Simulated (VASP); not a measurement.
Set up this calculation in VASP 6.6.1, as the native input.

| Item | Value |
| --- | --- |
| Task | single point |
| Functional | r2SCAN |
| Potentials or basis | VASP PAW PBE potentials, release 64 (Ag, Be) |
| Cutoff | 520 eV |
| k mesh | 5 × 5 × 5 |
| Occupations | fermi-dirac, width 0.1 eV |
| Spin | collinear spin |
| Starting moments | [1.0, -4.0, 4.0, 2.0, 0.5, -1.0] μB |
| Dipole correction | no |
| Further INCAR settings | ALGO = Normal; EDIFF = 1e-07; NBANDS = 28 |

Crystal: Be2Ag.

```
Ag Be
1.0
     0.00000    3.19225    3.19225
     3.19225    0.00000    3.19225
     3.19225    3.19225    0.00000
Ag Be
2 4
Cartesian
  0.0000 0.0000 0.0000
  1.5961 1.5961 1.5961
  3.9903 3.9903 3.9903
  3.9903 2.3942 2.3942
  2.3942 2.3942 3.9903
  2.3942 3.9903 2.3942
```

One way to write it, as run:

POSCAR

```
Be2Ag
1.0
    0.0000000001      3.1922503684      3.1922503685
    3.1922504009     -0.0000000373      3.1922504059
    3.1922503896      3.1922503945     -0.0000000260
Ag Be
2 4
Direct
   -0.0000000001     -0.0000000001      0.0000000002
    0.2500000004      0.2499999994      0.2499999997
    0.6249999998      0.6249999998      0.6249999998
    0.1250000007      0.6249999998      0.6249999997
    0.6249999996      0.6249999998      0.1250000009
    0.6249999996      0.1250000012      0.6249999997
```

INCAR.step1

```
PREC = Accurate
ENCUT = 520
ISMEAR = -1
SIGMA = 0.1
LREAL = False
LASPH = True
NELM = 150
ISPIN = 2
MAGMOM = 1 -4 4 2 0.5 -1
LMAXMIX = 4
NBANDS = 28
GGA = PE
ALGO = Normal
EDIFF = 1E-4
LWAVE = True
LCHARG = False
```

INCAR.step2

```
PREC = Accurate
ENCUT = 520
EDIFF = 1E-7
ISMEAR = -1
SIGMA = 0.1
LREAL = False
LASPH = True
NELM = 150
ALGO = Normal
ISIF = 2
LWAVE = False
LCHARG = False
ISPIN = 2
MAGMOM = 1 -4 4 2 0.5 -1
LORBIT = 11
LMAXMIX = 4
METAGGA = R2SCAN
LMIXTAU = True
NBANDS = 28
ISTART = 1
```

KPOINTS

```
Automatic mesh
0
Gamma
  5 5 5
```

Potentials or basis: VASP PAW PBE potentials, release 64 (Ag, Be).

Run with:

```console
$ cat potpaw_PBE.64/Ag/POTCAR potpaw_PBE.64/Be/POTCAR > POTCAR
$ cp INCAR.step1 INCAR
$ mpirun -np 1 vasp_std > vasp.out
$ cp INCAR.step2 INCAR
$ mpirun -np 1 vasp_std > vasp.out
```

Results of the run:

```yaml
Pressure: 0.1 GPa
Band_gap_on_the_k_mesh: zero (filled and empty bands overlap)
Net_moment: 0.00 μB per cell
Valence_electrons_inside_the_program's_atomic_spheres: Ag 10.07; Be 1.03
```

Caveat: the PAW data sets were made with another functional, which shifts forces and pressure a little.

It took 7.6 min on 1 thread of Intel(R) Xeon(R) Platinum 8488C (Sapphire Rapids) (shared host), peak memory 0.37 GiB.
